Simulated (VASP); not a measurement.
# Ti3In (Pm-3m) in VASP: a series of runs, part 2 of 2

VASP 6.6.1. The steps go on from the part before.

## (3) Single point, PBEsol

This run uses another cell than the first one, of 17.95 Å³/atom.

Input file INCAR:

```
PREC = Accurate
ENCUT = 520
EDIFF = 1E-6
ISMEAR = -1
SIGMA = 0.1
LREAL = F
LASPH = T
NELM = 100
ALGO = Normal
ISIF = 2
LWAVE = F
LCHARG = F
GGA = PS
NBANDS = 32
```

Input file KPOINTS:

```
Automatic mesh
0
Gamma
  6 6 6
```

Input file POSCAR:

```
Ti3In
1.0
    4.1562280000      0.0000000000      0.0000000000
    0.0000000000      4.1562280000      0.0000000000
    0.0000000000      0.0000000000      4.1562280000
Ti In
3 1
Direct
    0.0000000000      0.5000000000      0.5000000000
    0.5000000000      0.0000000000      0.5000000000
    0.5000000000      0.5000000000      0.0000000000
    0.0000000000      0.0000000000      0.0000000000
```

Potentials or basis: VASP PAW PBE potentials, release 64 (Ti_sv, In_d).

Started as:

```
$ cat potpaw_PBE.64/Ti_sv/POTCAR potpaw_PBE.64/In_d/POTCAR > POTCAR
$ mpirun -np 1 vasp_std > vasp.out
```

OUTCAR:

```text
PREC = Accurate
   ENCUT = 520
   EDIFF = 1E-6
   ISMEAR = -1
   LREAL = F
   LASPH = T
   NELM = 100
   ISIF = 2
   GGA = PS

 ion  position               nearest neighbor table
   1  0.000  0.500  0.500-   4 2.94   4 2.94   4 2.94   4 2.94
   2  0.500  0.000  0.500-   4 2.94   4 2.94   4 2.94   4 2.94
   3  0.500  0.500  0.000-   4 2.94   4 2.94   4 2.94   4 2.94
   4  0.000  0.000  0.000-   1 2.94   2 2.94   3 2.94   1 2.94   2 2.94   1 2.94   3 2.94   1 2.94
                             2 2.94   3 2.94   2 2.94   3 2.94

  LATTYP: Found a simple cubic cell.
 ALAT       =     4.1562280000

  Lattice vectors:

 A1 = (   4.1562280000,   0.0000000000,   0.0000000000)
 A2 = (   0.0000000000,   4.1562280000,   0.0000000000)
 A3 = (   0.0000000000,   0.0000000000,   4.1562280000)

Analysis of symmetry for initial positions (statically):
=====================================================================
 Subroutine PRICEL returns:
 Original cell was already a primitive cell.

 Routine SETGRP: Setting up the symmetry group for a
 simple cubic supercell.

 Subroutine GETGRP returns: Found 48 space group operations
 (whereof 48 operations were pure point group operations)
 out of a pool of 48 trial point group operations.

The static configuration has the point symmetry O_h .

Analysis of symmetry for dynamics (positions and initial velocities):
=====================================================================
 Subroutine PRICEL returns:
 Original cell was already a primitive cell.

 Routine SETGRP: Setting up the symmetry group for a
 simple cubic supercell.

 Subroutine GETGRP returns: Found 48 space group operations
 (whereof 48 operations were pure point group operations)
 out of a pool of 48 trial point group operations.

The dynamic configuration has the point symmetry O_h .

 Subroutine INISYM returns: Found 48 space group operations
 (whereof 48 operations are pure point group operations),
 and found     1 'primitive' translations

----------------------------------------------------------------------------------------

                                     Primitive cell

  volume of cell :      71.7956

  direct lattice vectors                    reciprocal lattice vectors
     4.156228000  0.000000000  0.000000000     0.240602777  0.000000000  0.000000000
     0.000000000  4.156228000  0.000000000     0.000000000  0.240602777  0.000000000
     0.000000000  0.000000000  4.156228000     0.000000000  0.000000000  0.240602777

  length of vectors
     4.156228000  4.156228000  4.156228000     0.240602777  0.240602777  0.240602777

  position of ions in fractional coordinates (direct lattice)
     0.000000000  0.500000000  0.500000000
     0.500000000  0.000000000  0.500000000
     0.500000000  0.500000000  0.000000000
     0.000000000  0.000000000  0.000000000

  ion indices of the primitive-cell ions
   primitive index   ion index
                 1           1
                 2           2
                 3           3
                 4           4

----------------------------------------------------------------------------------------

 KPOINTS: Automatic mesh

Automatic generation of k-mesh.
 Grid dimensions read from file:
 generate k-points for:    6    6    6

 Generating k-lattice:

  Cartesian coordinates                     Fractional coordinates (reciprocal lattice)
     0.040100463  0.000000000  0.000000000     0.166666667  0.000000000  0.000000000
     0.000000000  0.040100463  0.000000000     0.000000000  0.166666667  0.000000000
     0.000000000  0.000000000  0.040100463     0.000000000  0.000000000  0.166666667

  Length of vectors
     0.040100463  0.040100463  0.040100463

  Shift w.r.t. Gamma in fractional coordinates (k-lattice)
     0.000000000  0.000000000  0.000000000

 Subroutine IBZKPT returns following result:
 ===========================================

 Found     20 irreducible k-points:

 Following reciprocal coordinates:
            Coordinates               Weight
  0.000000  0.000000  0.000000      1.000000
  0.166667  0.000000  0.000000      6.000000
  0.333333  0.000000  0.000000      6.000000
  0.500000  0.000000  0.000000      3.000000
  0.166667  0.166667  0.000000     12.000000
  0.333333  0.166667  0.000000     24.000000
[... 12 lines left out ...]
  0.500000  0.500000  0.333333      6.000000
  0.500000  0.500000  0.500000      1.000000
   k-points           NKPTS =     20   k-points in BZ     NKDIM =     20   number of bands    NBANDS=     32
   number of dos      NEDOS =    301   number of ions     NIONS =      4
   total plane-waves  NPLWV =  32768
   dimension x,y,z NGX =    32 NGY =   32 NGZ =   32
   dimension x,y,z NGXF=    64 NGYF=   64 NGZF=   64
   ions per type =               3   1
   NGX,Y,Z   is equivalent  to a cutoff of  12.80, 12.80, 12.80 a.u.
   NGXF,Y,Z  is equivalent  to a cutoff of  25.60, 25.60, 25.60 a.u.
 SYSTEM =  unknown system
   PREC   = accura    normal or accurate (medium, high low for compatibility)
   ISTART =      0    job   : 0-new  1-cont  2-samecut
   ICHARG =      2    charge: 1-file 2-atom 10-const
   ISPIN  =      1    spin polarized calculation?
   LNONCOLLINEAR =      F non collinear calculations
   LSORBIT =      F    spin-orbit coupling
   LASPH  =      T    aspherical Exc in radial PAW
   ENCUT  =  520.0 eV  38.22 Ry    6.18 a.u.   7.73  7.73  7.73*2*pi/ulx,y,z
   NELM   =    100;   NELMIN=  2; NELMDL= -5     # of ELM steps
   EDIFF  = 0.1E-05   stopping-criterion for ELM
   LREAL  =      F    real-space projection
   EDIFFG = 0.1E-04   stopping-criterion for IOM
   NSW    =      0    number of steps for IOM
   IBRION =     -1    ionic relax: 0-MD 1-quasi-New 2-CG
   NFREE  =      0    steps in history (QN), initial steepest desc. (CG)
   ISIF   =      2    stress and relaxation
   ISYM   =      2    0-nonsym 1-usesym 2-fastsym
   POTIM  = 0.5000    time-step for ionic-motion
   TEBEG  =    0.0;   TEEND  =   0.0 temperature during run
   PSTRESS=    0.0 pullay stress
   NELECT =      49.0000    total number of electrons
   NUPDOWN=      -1.0000    fix difference up-down
   EMIN   =  10.00;   EMAX   =-10.00  energy-range for DOS
   EFERMI =   0.00;   METHOD = LEGACY
   ISMEAR =    -1;   SIGMA  =   0.10  broadening in eV -4-tet -1-fermi 0-gaus
   EFERMI_NEDOS =   21; number of points for ismear=-14 and -15
   IALGO  =     38    algorithm
   IMIX   =      4    mixing-type and parameters
     AMIX     =   0.40;   BMIX     =  1.00
     AMIX_MAG =   1.60;   BMIX_MAG =  1.00
  volume/ion in A,a.u.               =      17.95       121.13
  Fermi-wavevector in a.u.,A,eV,Ry     =   1.441366  2.723786 28.266578  2.077535
  Thomas-Fermi vector in A             =   2.560006
   LORBIT       =      0    0 simple, 1 ext, 2 COOP (PROOUT), +10 PAW based schemes
   GGA     = PS    functional components
   LHFCALC =     F    Hartree Fock is set to
   AEXX    =    0.0000 exact exchange contribution
   IVDW    =     0    specifies the selected vdW correction
   LEPSILON=     F    determine dielectric tensor
   LRPA    =     F    only Hartree local field effects (RPA)
 non-spin polarized calculation
  energy-cutoff  :      520.00
  volume of cell :       71.80
 maximum number of plane-waves:      1956
 NGX is ok and might be reduce to    32
   NGX = 15   NGY = 15   NGZ = 15

 number of electron      48.9999986 magnetization

 Free energy of the ion-electron system (eV)
  ---------------------------------------------------
  ext. energy  EPLUGINS =         0.00000000
  ---------------------------------------------------
  free energy    TOTEN  =       -28.70571024 eV

  energy without entropy =      -28.54028525  energy(sigma->0) =      -28.62299775

 E-fermi :   8.8005     XC(G=0): -11.6876

 val. band max:        8.7625569476   @ k =   0.5000   0.3333   0.3333
 cond. band min:       8.8411852898   @ k =   0.3333   0.3333   0.0000
 fundamental gap:      0.0786283422
 Fermi energy:         8.8005334202

 k-point     1 :       0.0000    0.0000    0.0000
  band No.  band energies     occupation
      1     -47.7447      2.00000
      2     -47.6357      2.00000
      3     -47.6357      2.00000
      4     -24.2536      2.00000
      5     -24.2536      2.00000
      6     -24.2536      2.00000
[... 689 lines left out ...]
     31      10.5241      0.00000
     32      10.9072      0.00000

------------------------ aborting loop because EDIFF is reached ----------------------------------------

  FORCE on cell =-STRESS in cart. coord.  units (eV):
  Direction    XX          YY          ZZ          XY          YZ          ZX
  --------------------------------------------------------------------------------------
  -------------------------------------------------------------------------------------
  Total       -1.5574076     -1.5574076     -1.5574076      0.0000000      0.0000000      0.0000000
  in kB      -34.7547981    -34.7547981    -34.7547981      0.0000000      0.0000000      0.0000000
  external PRESSURE =     -34.7547981 kB  Pullay stress =       0.0000000 kB

 VOLUME and BASIS-vectors are now :
 -----------------------------------------------------------------------------
  energy-cutoff  :      520.00
  volume of cell :       71.80
      direct lattice vectors                 reciprocal lattice vectors
     4.156228000  0.000000000  0.000000000     0.240602777  0.000000000  0.000000000
     0.000000000  4.156228000  0.000000000     0.000000000  0.240602777  0.000000000
     0.000000000  0.000000000  4.156228000     0.000000000  0.000000000  0.240602777

 POSITION                                       TOTAL-FORCE (eV/Angst)
 -----------------------------------------------------------------------------------
      0.00000      2.07811      2.07811         0.000000      0.000000      0.000000
      2.07811      0.00000      2.07811         0.000000      0.000000      0.000000
      2.07811      2.07811      0.00000         0.000000      0.000000      0.000000
      0.00000      0.00000      0.00000         0.000000      0.000000      0.000000
 -----------------------------------------------------------------------------------
    total drift:                                0.000000     -0.000000     -0.000000

  FREE ENERGIE OF THE ION-ELECTRON SYSTEM (eV)
  ---------------------------------------------------
  free  energy   TOTEN  =       -28.7057102450 eV

  energy  without entropy=      -28.5402852510  energy(sigma->0) =      -28.62299775
```

stdout:

```text
POSCAR found type information on POSCAR TiIn
 POSCAR found :  2 types and       4 ions
 scaLAPACK will be used
 -----------------------------------------------------------------------------
|                                                                             |
|                                                                             |
|     You enforced a specific xc type in the INCAR file but a different       |
|     I HOPE YOU KNOW WHAT YOU ARE DOING!                                     |
|                                                                             |
 -----------------------------------------------------------------------------

 LDA part: xc-table for (Slater+PW92), standard interpolation
 POSCAR, INCAR and KPOINTS ok, starting setup
 FFT: planning ... GRIDC
 FFT: planning ... GRID_SOFT
 FFT: planning ... GRID
 WAVECAR not read
 entering main loop
```

It took 30 s on 1 thread of Intel Xeon Platinum 8375C at 2.90GHz (Ice Lake), shared host; peak memory 0.19 GiB.

Results:

* Free energy: -28.7057 eV
* Pressure: -3.5 GPa
* Band gap on the k mesh: zero (an odd number of electrons rules out a gap without spin polarisation)

Caveat: the cell stands under tension; the PAW data sets were made with another functional, which shifts forces and pressure a little; spin-orbit coupling is left out, which moves the levels of the heavy elements.

## (4) Single point, PBEsol

This run uses another cell than the first one, of 18.40 Å³/atom.

Input file INCAR:

```
SYSTEM = Ti3In
  PREC = Accurate
  ENCUT = 520
  EDIFF = 1E-7
  ISMEAR = -1
  SIGMA = 0.1
  LREAL = .FALSE.
  LASPH = .TRUE.
  NELM = 60
  ALGO = Normal
  ISIF = 2
  LWAVE = .FALSE.
  LCHARG = .TRUE.
  GGA = PS
  LELF = .TRUE.
  LVHAR = .TRUE.
  NBANDS = 32
```

Input file KPOINTS:

```
regular mesh
0
G
  6 6 6
  0 0 0
```

Input file POSCAR:

```
Ti3In
1.0
    4.1905785495      0.0000000000      0.0000000000
    0.0000000000      4.1905785495      0.0000000000
    0.0000000000      0.0000000000      4.1905785495
Ti In
3 1
Direct
    0.0000000000      0.5000000000      0.5000000000
    0.5000000000      0.0000000000      0.5000000000
    0.5000000000      0.5000000000      0.0000000000
    0.0000000000      0.0000000000      0.0000000000
```

Potentials or basis: VASP PAW PBE potentials, release 64 (Ti_sv, In_d).

Started as:

```
$ cat potpaw_PBE.64/Ti_sv/POTCAR potpaw_PBE.64/In_d/POTCAR > POTCAR
$ mpirun -np 1 vasp_std > vasp.out
```

OUTCAR:

```text
SYSTEM = Ti3In
   PREC = Accurate
   ENCUT = 520
   EDIFF = 1E-7
   ISMEAR = -1
   LREAL = .FALSE.
   LASPH = .TRUE.
   NELM = 60
   ISIF = 2
   GGA = PS

 ion  position               nearest neighbor table
   1  0.000  0.500  0.500-   4 2.96   4 2.96   4 2.96   4 2.96
   2  0.500  0.000  0.500-   4 2.96   4 2.96   4 2.96   4 2.96
   3  0.500  0.500  0.000-   4 2.96   4 2.96   4 2.96   4 2.96
   4  0.000  0.000  0.000-   1 2.96   2 2.96   3 2.96   1 2.96   2 2.96   1 2.96   3 2.96   1 2.96
                             2 2.96   3 2.96   2 2.96   3 2.96

  LATTYP: Found a simple cubic cell.
 ALAT       =     4.1905785495

  Lattice vectors:

 A1 = (   4.1905785495,   0.0000000000,   0.0000000000)
 A2 = (   0.0000000000,   4.1905785495,   0.0000000000)
 A3 = (   0.0000000000,   0.0000000000,   4.1905785495)

Analysis of symmetry for initial positions (statically):
=====================================================================
 Subroutine PRICEL returns:
 Original cell was already a primitive cell.

[... 164 lines left out ...]
  free energy    TOTEN  =       -28.65405691 eV

  energy without entropy =      -28.48261845  energy(sigma->0) =      -28.56833768

 E-fermi :   8.5220     XC(G=0): -11.5661

 val. band max:        8.4670434185   @ k =   0.5000   0.3333   0.3333
 cond. band min:       8.5677572416   @ k =   0.3333   0.3333   0.0000
 fundamental gap:      0.1007138231
 Fermi energy:         8.5220387384

 k-point     1 :       0.0000    0.0000    0.0000
  band No.  band energies     occupation
      1     -48.0716      2.00000
      2     -47.9732      2.00000
      3     -47.9732      2.00000
      4     -24.5658      2.00000
      5     -24.5658      2.00000
      6     -24.5658      2.00000
[... 689 lines left out ...]
     31      10.1976      0.00000
     32      10.5624      0.00000

------------------------ aborting loop because EDIFF is reached ----------------------------------------

  FORCE on cell =-STRESS in cart. coord.  units (eV):
  Direction    XX          YY          ZZ          XY          YZ          ZX
  --------------------------------------------------------------------------------------
  -------------------------------------------------------------------------------------
  Total       -2.6855020     -2.6855020     -2.6855020      0.0000000      0.0000000     -0.0000000
  in kB      -58.4674445    -58.4674445    -58.4674445      0.0000000      0.0000000     -0.0000000
  external PRESSURE =     -58.4674445 kB  Pullay stress =       0.0000000 kB

 VOLUME and BASIS-vectors are now :
 -----------------------------------------------------------------------------
  energy-cutoff  :      520.00
  volume of cell :       73.59
      direct lattice vectors                 reciprocal lattice vectors
     4.190578549  0.000000000  0.000000000     0.238630535  0.000000000  0.000000000
     0.000000000  4.190578549  0.000000000     0.000000000  0.238630535  0.000000000
     0.000000000  0.000000000  4.190578549     0.000000000  0.000000000  0.238630535

 POSITION                                       TOTAL-FORCE (eV/Angst)
 -----------------------------------------------------------------------------------
      0.00000      2.09529      2.09529         0.000000      0.000000      0.000000
      2.09529      0.00000      2.09529         0.000000      0.000000      0.000000
      2.09529      2.09529      0.00000         0.000000      0.000000      0.000000
      0.00000      0.00000      0.00000         0.000000      0.000000      0.000000
 -----------------------------------------------------------------------------------
    total drift:                                0.000000     -0.000000     -0.000000

  FREE ENERGIE OF THE ION-ELECTRON SYSTEM (eV)
  ---------------------------------------------------
  free  energy   TOTEN  =       -28.6540569072 eV

  energy  without entropy=      -28.4826184460  energy(sigma->0) =      -28.56833768
```

stdout:

```text
POSCAR found type information on POSCAR TiIn
 POSCAR found :  2 types and       4 ions
 scaLAPACK will be used
 -----------------------------------------------------------------------------
|                                                                             |
|                                                                             |
|     You enforced a specific xc type in the INCAR file but a different       |
|     I HOPE YOU KNOW WHAT YOU ARE DOING!                                     |
|                                                                             |
 -----------------------------------------------------------------------------

 LDA part: xc-table for (Slater+PW92), standard interpolation
 POSCAR, INCAR and KPOINTS ok, starting setup
 FFT: planning ... GRIDC
 FFT: planning ... GRID_SOFT
 FFT: planning ... GRID
 WAVECAR not read
 entering main loop
```

It took 32 s on 1 thread of Intel Xeon Platinum 8375C at 2.90GHz (Ice Lake), shared host; peak memory 0.19 GiB.

Results:

```yaml
Free_energy: -28.6541 eV
Pressure: -5.8 GPa
Band_gap_on_the_k_mesh: zero (an odd number of electrons rules out a gap without spin polarisation)
```

Caveat: the cell stands under tension; the PAW data sets were made with another functional, which shifts forces and pressure a little; spin-orbit coupling is left out, which moves the levels of the heavy elements.

## (5) Single point, PBEsol

This run uses another cell than the first one, of 18.85 Å³/atom.

Input file INCAR:

```
ALGO = Normal
EDIFF = 1E-6
ENCUT = 520
GGA = PS
ISIF = 2
ISMEAR = -1
LASPH = T
LCHARG = F
LREAL = F
LWAVE = F
NBANDS = 32
NELM = 80
PREC = Accurate
SIGMA = 0.1
```

Input file KPOINTS:

```
k-points
0
Gamma
  6 6 6
```

Input file POSCAR:

```
Ti3In
1.0
    4.2243749973      0.0000000000      0.0000000000
    0.0000000000      4.2243749973      0.0000000000
    0.0000000000      0.0000000000      4.2243749973
Ti In
3 1
Direct
    0.0000000000      0.5000000000      0.5000000000
    0.5000000000      0.0000000000      0.5000000000
    0.5000000000      0.5000000000      0.0000000000
    0.0000000000      0.0000000000      0.0000000000
```

Started as:

```
$ cat potpaw_PBE.64/Ti_sv/POTCAR potpaw_PBE.64/In_d/POTCAR > POTCAR
$ mpirun -np 1 vasp_std > vasp.out
```

Run time: 29 s. Hardware: 1 thread of Intel Xeon Platinum 8375C at 2.90GHz (Ice Lake), shared host; peak memory 0.19 GiB.

It converged, with:

```
Free energy            : -28.5775 eV
Pressure               : -7.9 GPa
Band gap on the k mesh : zero (an odd number of electrons rules out a gap without spin polarisation)
```

Levels at points of the mesh, in eV from the Fermi level:
```csv
k point,band 20,band 21,band 22,band 23,band 24,band 25,band 26,band 27,band 28,band 29
"(0.00, 0.00, 0.00)",-1.29,-1.29,-0.87,-0.87,-0.87,0.67,0.67,0.67,1.60,1.60
"(0.50, 0.00, 0.00)",-1.65,-1.29,-1.29,-0.56,-0.14,0.45,0.45,0.74,1.09,1.51
"(0.50, 0.50, 0.00)",-3.35,-1.50,-1.46,-0.37,-0.20,-0.20,0.64,0.64,1.35,1.45
"(0.50, 0.50, 0.50)",-1.69,-1.69,-1.45,-1.45,-1.45,0.51,0.56,0.56,0.56,1.63
```

Caveat: the cell stands under tension; the PAW data sets were made with another functional, which shifts forces and pressure a little; spin-orbit coupling is left out, which moves the levels of the heavy elements.

## (6) Overview

```tsv
cell	gap on the mesh (eV)	pressure (GPa)
a = 4.121 Å, 4 atoms	none	-0.8
a = 4.156 Å, 4 atoms	none	-3.5
a = 4.191 Å, 4 atoms	none	-5.8
a = 4.224 Å, 4 atoms	none	-7.9
```

Alike in all rows: task single point; level PBEsol; potentials or basis VASP PAW PBE potentials, release 64 (Ti_sv, In_d); no spin polarisation; k mesh 6 × 6 × 6; cutoff (eV) 520; smearing fermi-dirac 0.1 eV.

Caveats: the PAW data sets were made with another functional, which shifts forces and pressure a little; spin-orbit coupling is left out, which moves the levels of the heavy elements; the cell stands under tension (at least some runs).

Total energies depend on the potentials used, so only differences within one code and one set of settings carry meaning.
